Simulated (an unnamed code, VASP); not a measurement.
# GaSb in two plane-wave programs, part 2 of 2

Wanted: the spread between two codes on one cell, functional and k mesh. The cell is taken from a series of runs on this material, whose earlier steps may have relaxed, scaled, displaced or heated it; both programs get it as it stands.

VASP 6.6.1 and the unnamed code.

So far: The starting structure; VASP: zone-centre phonons, PBEsol.

## Step 3: unnamed code: zone-centre phonons, PBEsol

Level of this step: the unnamed code beside VASP: Kohn-Sham DFT, plane waves, PBEsol (unnamed code).

The unnamed code runs on its default PAW (the set named soft_2) files.

The same cell, functional, mesh and smearing now go to the unnamed code, which takes its cutoff from its data sets.

File input.yaml:

```yaml
crystal:
  lattice:
    - [-2.7246141328, 2.7246141328, 1.5388196373]
    - [2.7246141328, -2.7246141328, 1.5388196373]
    - [2.7246141328, 2.7246141328, -1.5388196373]
  atoms:
    - { symbol: Ga, position: [0.25, 0.75, 0.5] }
    - { symbol: Sb, position: [0.0, 0.0, 0.0] }
kpoints:
  mp_grid: { grid: [18, 18, 18] }
hamiltonian:
  xc: pbesol
scf:
  occupations: { method: methfessel_paxton, width: 0.2 }
output:
  eigenvalues: true
phonons:
  method: dfpt
```

Started as:

```bash
$ dft run input.yaml --threads 8 --pin off --max-ram 14336MiB --backend cpu --events-out ev --progress --plain --runs-dir out
```

Numbers of over 12 decimals in the logs are rounded to 6 here.

The log of the run:

```text
zone centre: on kpoints.mp_grid the ground state, and the responses unless they are solved on pairs of k-points, stand on 865 of the mesh's 5832 k-points, reduced under 4 symmetry operations, with k and −k counted as one. Each operation leaves every solved displacement unchanged or reverses it
Engine: dft, x86_64-unknown-linux-gnu
Pseudopotentials: kind: paw
Pseudopotential: Ga, paw, valence charge 13, recommended cutoff 420 eV (normal), Ga.paw
Pseudopotential: Sb, paw, valence charge 15, recommended cutoff 420 eV (normal), Sb.paw
Functional definition: PBEsol
  exchange = pbesol_x
  correlation = pbesol_c
Crystal: 2 atoms, lattice volume = 45.694 Å³
Basis set: ecut = 420 eV, 877 PW (Γ), exchange–correlation on 60×60×60 points (8 copies of the dense FFT grid, shifted against one another)
Bands: 18, of which v1, the nominal top of the filled ones, is band 14 counted from 1 (13 counted from 0)
Symmetry: 8 space group operations
k-points: 865 of 5832 (irreducible under 4 space group operations, time reversal used)
Non-local potential: Ga, projectors of the file, l = 0: 2, l = 1: 2, l = 2: 3, l = 3: 1
Non-local potential: Sb, projectors of the file, l = 0: 2, l = 1: 2, l = 2: 2, l = 3: 2
PAW form: soft (Blöchl's): semilocal exchange-correlation on the pseudo side does not see the compensation charge
PAW frozen core: Ga, regenerated for the run's functional, and the local potential with it (the file was generated under x = pbe(κ = 0.804, μ = 0.219515), c = pbe(β = 0.066725))
PAW frozen core: Sb, regenerated for the run's functional, and the local potential with it (the file was generated under x = pbe(κ = 0.804, μ = 0.219515), c = pbe(β = 0.066725))
PAW one-centre angular grid: Ga, 590 points (default); XC on 64 Gauss nodes
PAW one-centre angular grid: Sb, 590 points (default); XC on 64 Gauss nodes
Initial density: superposition of atomic densities (neutral atoms: chi_scale 0, normalization atom), corrected by the library's trained network
Initial wavefunctions: pseudopotential atomic-orbital guess
Functional: x = pbesol(κ = 0.804, μ = 0.123457), c = pbesol(β = 0.046)
SCF iter   1: F=—  HF=-10151.264989 eV  |F-HF|=—  |Δ(HF+E_count)|=         —  Δρ=2.84e-3  dr2=2.99e-3  ethr=1.77e-3  ⟨swp⟩=5.1  Hψ=72514  notcnv=0
preconditioner: auto → Kerker (q_TF=auto, 2.514 Å⁻¹)  [metal: Δε(μ)=0.014 eV  Ē_g=21.084 eV  σ=0.200 eV  W_gap=0.06  n_scr=16 (ndim 8)  ℏωp=29.1 eV  f_vac=0.000  D(μ)=0.78/eV (n_scr^D=4)]
SCF iter   2: F=—  HF=-10151.262764 eV  |F-HF|=—  |Δ(HF+E_count)|=   2.23e-3  S|Δr|=    0.00e0  Δρ=1.64e-3  dr2=1.17e-3  ethr=1.07e-5  ⟨swp⟩=2.0  Hψ=27117  notcnv=0
SCF iter   3: F=—  HF=-10151.262485 eV  |F-HF|=—  |Δ(HF+E_count)|=   2.78e-4  S|Δr|=    0.00e0  Δρ=5.95e-4  dr2=1.58e-4  ethr=4.17e-6  ⟨swp⟩=2.0  Hψ=27532  notcnv=0
SCF iter   4: F=—  HF=-10151.262401 eV  |F-HF|=—  |Δ(HF+E_count)|=   8.47e-5  S|Δr|=    0.00e0  Δρ=2.44e-4  dr2=2.51e-5  ethr=5.64e-7  ⟨swp⟩=2.1  Hψ=22220  notcnv=0
SCF iter   5: F=—  HF=-10151.262395 eV  |F-HF|=—  |Δ(HF+E_count)|=   5.13e-6  S|Δr|=    0.00e0  Δρ=1.16e-4  dr2=5.01e-6  ethr=8.95e-8  ⟨swp⟩=2.0  Hψ=27635  notcnv=0
SCF iter   6: F=—  HF=-10151.262394 eV  |F-HF|=—  |Δ(HF+E_count)|=   1.22e-6  S|Δr|=    0.00e0  Δρ=3.02e-5  dr2=2.33e-7  ethr=1.79e-8  ⟨swp⟩=2.0  Hψ=27647  notcnv=0
SCF iter   7: F=—  HF=-10151.262393 eV  |F-HF|=—  |Δ(HF+E_count)|=   7.51e-7  S|Δr|=    0.00e0  Δρ=4.33e-6  dr2=9.11e-9  ethr=8.33e-10  ⟨swp⟩=2.0  Hψ=25659  notcnv=0
SCF iter   8: F=—  HF=-10151.262393 eV  |F-HF|=—  |Δ(HF+E_count)|=  6.48e-10  S|Δr|=    0.00e0  Δρ=1.81e-6  dr2=1.19e-9  ethr=3.25e-11  ⟨swp⟩=2.0  Hψ=17685  notcnv=0
SCF iter   9: F=—  HF=-10151.262393 eV  |F-HF|=—  |Δ(HF+E_count)|=  4.84e-10  S|Δr|=    0.00e0  Δρ=5.78e-7  dr2=1.03e-10  ethr=4.26e-12  ⟨swp⟩=2.2  Hψ=26248  notcnv=0
SCF iter  10: F=-10151.262393 eV  HF=-10151.262393 eV  |F-HF|=0.00e0  |Δ(HF+E_count)|=  5.82e-11  S|Δr|=    0.00e0  Δρ=4.41e-8  dr2=7.37e-13  ethr=1.00e-12  ⟨swp⟩=4.3  Hψ=79794  notcnv=0
SCF 1 converged in 10 iterations: F = -10151.262393 eV  dr2 = 7.37e-13
  greatest PAW one-centre occupation: 0.996 electrons in one spin orbital (limit 2), on the Sb atom at site 1 (counted from 0), in its partial waves of l = 2
DFPT response loops at Γ: preconditioner auto → Kerker (q_TF=auto, 2.514 Å⁻¹) (partly filled bands, converged f_vac=0.000); β = 1.00, the filter's whole step (`scf.mixing.beta` (0.50) is not read by the response loops under this deck's `scf.mixing.preconditioner`; to damp them name `kerker` or `kerker_dos`, under which they read `scf.mixing.beta`, and type it under 1.00, their step now; both keys bind the ground state too); Broyden in place of MSR1
SCF converged after 10 iterations
Stability not checked: this state was not tested for a lower state beside it, because cold or Methfessel-Paxton smearing, or corrected tetrahedra, fill the levels in a way that the test cannot read (fill_not_monotonic; see scf.lower_state_search)
Free energy (F): -10151.262393 eV
Harris-Foulkes:  -10151.262393 eV  (|F-HF|=0.00e0)
Internal energy: -10151.262055 eV  (E = F + TS)
E sigma→0 (E₀):  -10151.262309 eV
Entropy (-TS):   -0.000339 eV (-0.169 meV/atom)
Fermi energy:    10.623655 eV
Step filling:    the computed levels leave a gap of 0.0031 eV = 0.0 smearing widths at the electron count; against every level under it full and every level over it empty, smearing changes F+E_penalty+E_count by -0.265 meV and its σ→0 estimate by -0.180 meV
--- Per-component energies (eV) ---
  E_band       = -181.157930
  E_kinetic    = 323.205158
  E_local      = -3284.656189  (includes V_loc(G=0)·N_el)
  E_nonlocal   = 788.310377
  E_hartree    = 1524.515904
  E_xc         = -206.723304
  E_vxc        = -155.514348  (∫ρ·V_xc dr)
  E_paw        = -6446.900517  (= ΣΔE_a)
  E_vpaw       = -901.534662  (= ΣTr[D̂ρ^β])
  E_aug_tail   = -0.000116  (compensation charges beyond the density's cutoff)
  E_ewald      = -2850.208202
  E_core_change = 1.194835  (= ΣΔE_core)
  E_smearing   = -0.000339  (= −TS)
  E_closure    = 0.000000  (closes the sum)
  Σ components = -10151.262393   (vs F -10151.262393, Δ=0.00e0)
--- Band table (eV; the first three rows and the last of 865) ---
  k-point 0: bands = [... 10 lower, -1.7773, 7.5878, 8.5131, 8.5131, 13.8262, 16.2554, 17.8660, 17.8660]
  k-point 1: bands = [... 10 lower, -1.7493, 7.1170, 8.5472, 8.9189, 13.9787, 16.1903, 17.5875, 17.6956]
  k-point 2: bands = [... 10 lower, -1.6657, 6.3429, 8.6488, 9.5050, 14.4273, 15.9764, 17.0610, 17.2508]
  k-point 864: bands = [... 10 lower, 1.0137, 4.4623, 5.2857, 5.2857, 14.5696, 16.0677, 21.3034, 21.3034]
--- Phonons (Γ-DFPT): 4 representative perturbations + reference, on 865 of 5832 k-points (Σ response iterations 13) ---
  k mesh reduced under 4 symmetry operations, with k and −k counted as one. Each operation leaves every solved displacement unchanged or reverses it
  ASR residual: 6.412e-5 → 0.000e0 eV/Å²; symmetrization residual: 3.548e-5 eV/Å²
  ASR residual per site (eV/Å²): 6.41e-5 1.90e-6
  Γ frequencies (cm⁻¹): 0.00 0.00 0.00 57.26 148.51 148.51
  non-analytic LO–TO correction: not included (Born effective charges unavailable; polar crystals: no LO–TO splitting at Γ)
```

It took 34 s on 8 threads of AMD EPYC 9R14 (Zen 4), shared host; peak memory 2.4 GiB.

Reading the cycles: dr2 is the Hartree energy of the density residual (eV), the measure of convergence; HF is the Harris–Foulkes estimate of the energy, which meets the free energy F at convergence.

## Step 4: Differences

Known differences besides the potentials themselves: the data sets hold 28 valence electrons in the unnamed code (on its default PAW (the set named soft_2) files) and 18 in VASP; the cutoff is 420 eV in the unnamed code and 500 eV in VASP; the unnamed code makes its cores anew for this functional, VASP keeps those of its PBE data sets. Total energies have different zeros and are not compared.

Compared:

```
                  quantity  unnamed  VASP  difference
     optical mode 1 (cm⁻¹)    57.3   57.8     -0.91 %
optical mode 2 to 3 (cm⁻¹)   148.5  149.6     -0.73 %
```

Modes are paired by rising frequency, not by their patterns, so a pair may set unlike modes beside each other; they are those without the splitting of longitudinal modes.

## Step 5: What came out

```yaml
r_m_s_difference_of_the_optical_zone_centre_modes_each_program_s_sorted_by_frequency_zone_centre_phonons_pbesol: 0.94 cm⁻¹
difference_in_optical_mode_1_zone_centre_phonons_pbesol: -0.9 %
```

The r.m.s. difference of the optical zone-centre modes, each program's sorted by frequency is 0.94 cm⁻¹ (zone-centre phonons, PBEsol). The data sets hold unlike numbers of valence electrons (28 in the unnamed code and 18 in VASP), so part of the differences may come from the potentials. Among the rows given in per cent, the largest difference of the zone-centre phonons, PBEsol pair is in optical mode 1, -0.9 %. How closely two codes agree says nothing of how well the functional describes the real material.

[Lines on the potential files, build, host, timing and source positions are cut from VASP's logs without a mark.]

[Logs are printed without paths, hosts, clocks, repeated set-up lines and the standing remarks that a program may print on its own settings, such as how far it seeks lower states.]

[Hosts, paths, dates, database ids (printed as entryN), source tags and the programs' standing remarks are cut or masked in the printed files.]

[VASP runs that did not converge can be left out without a line of their own.]
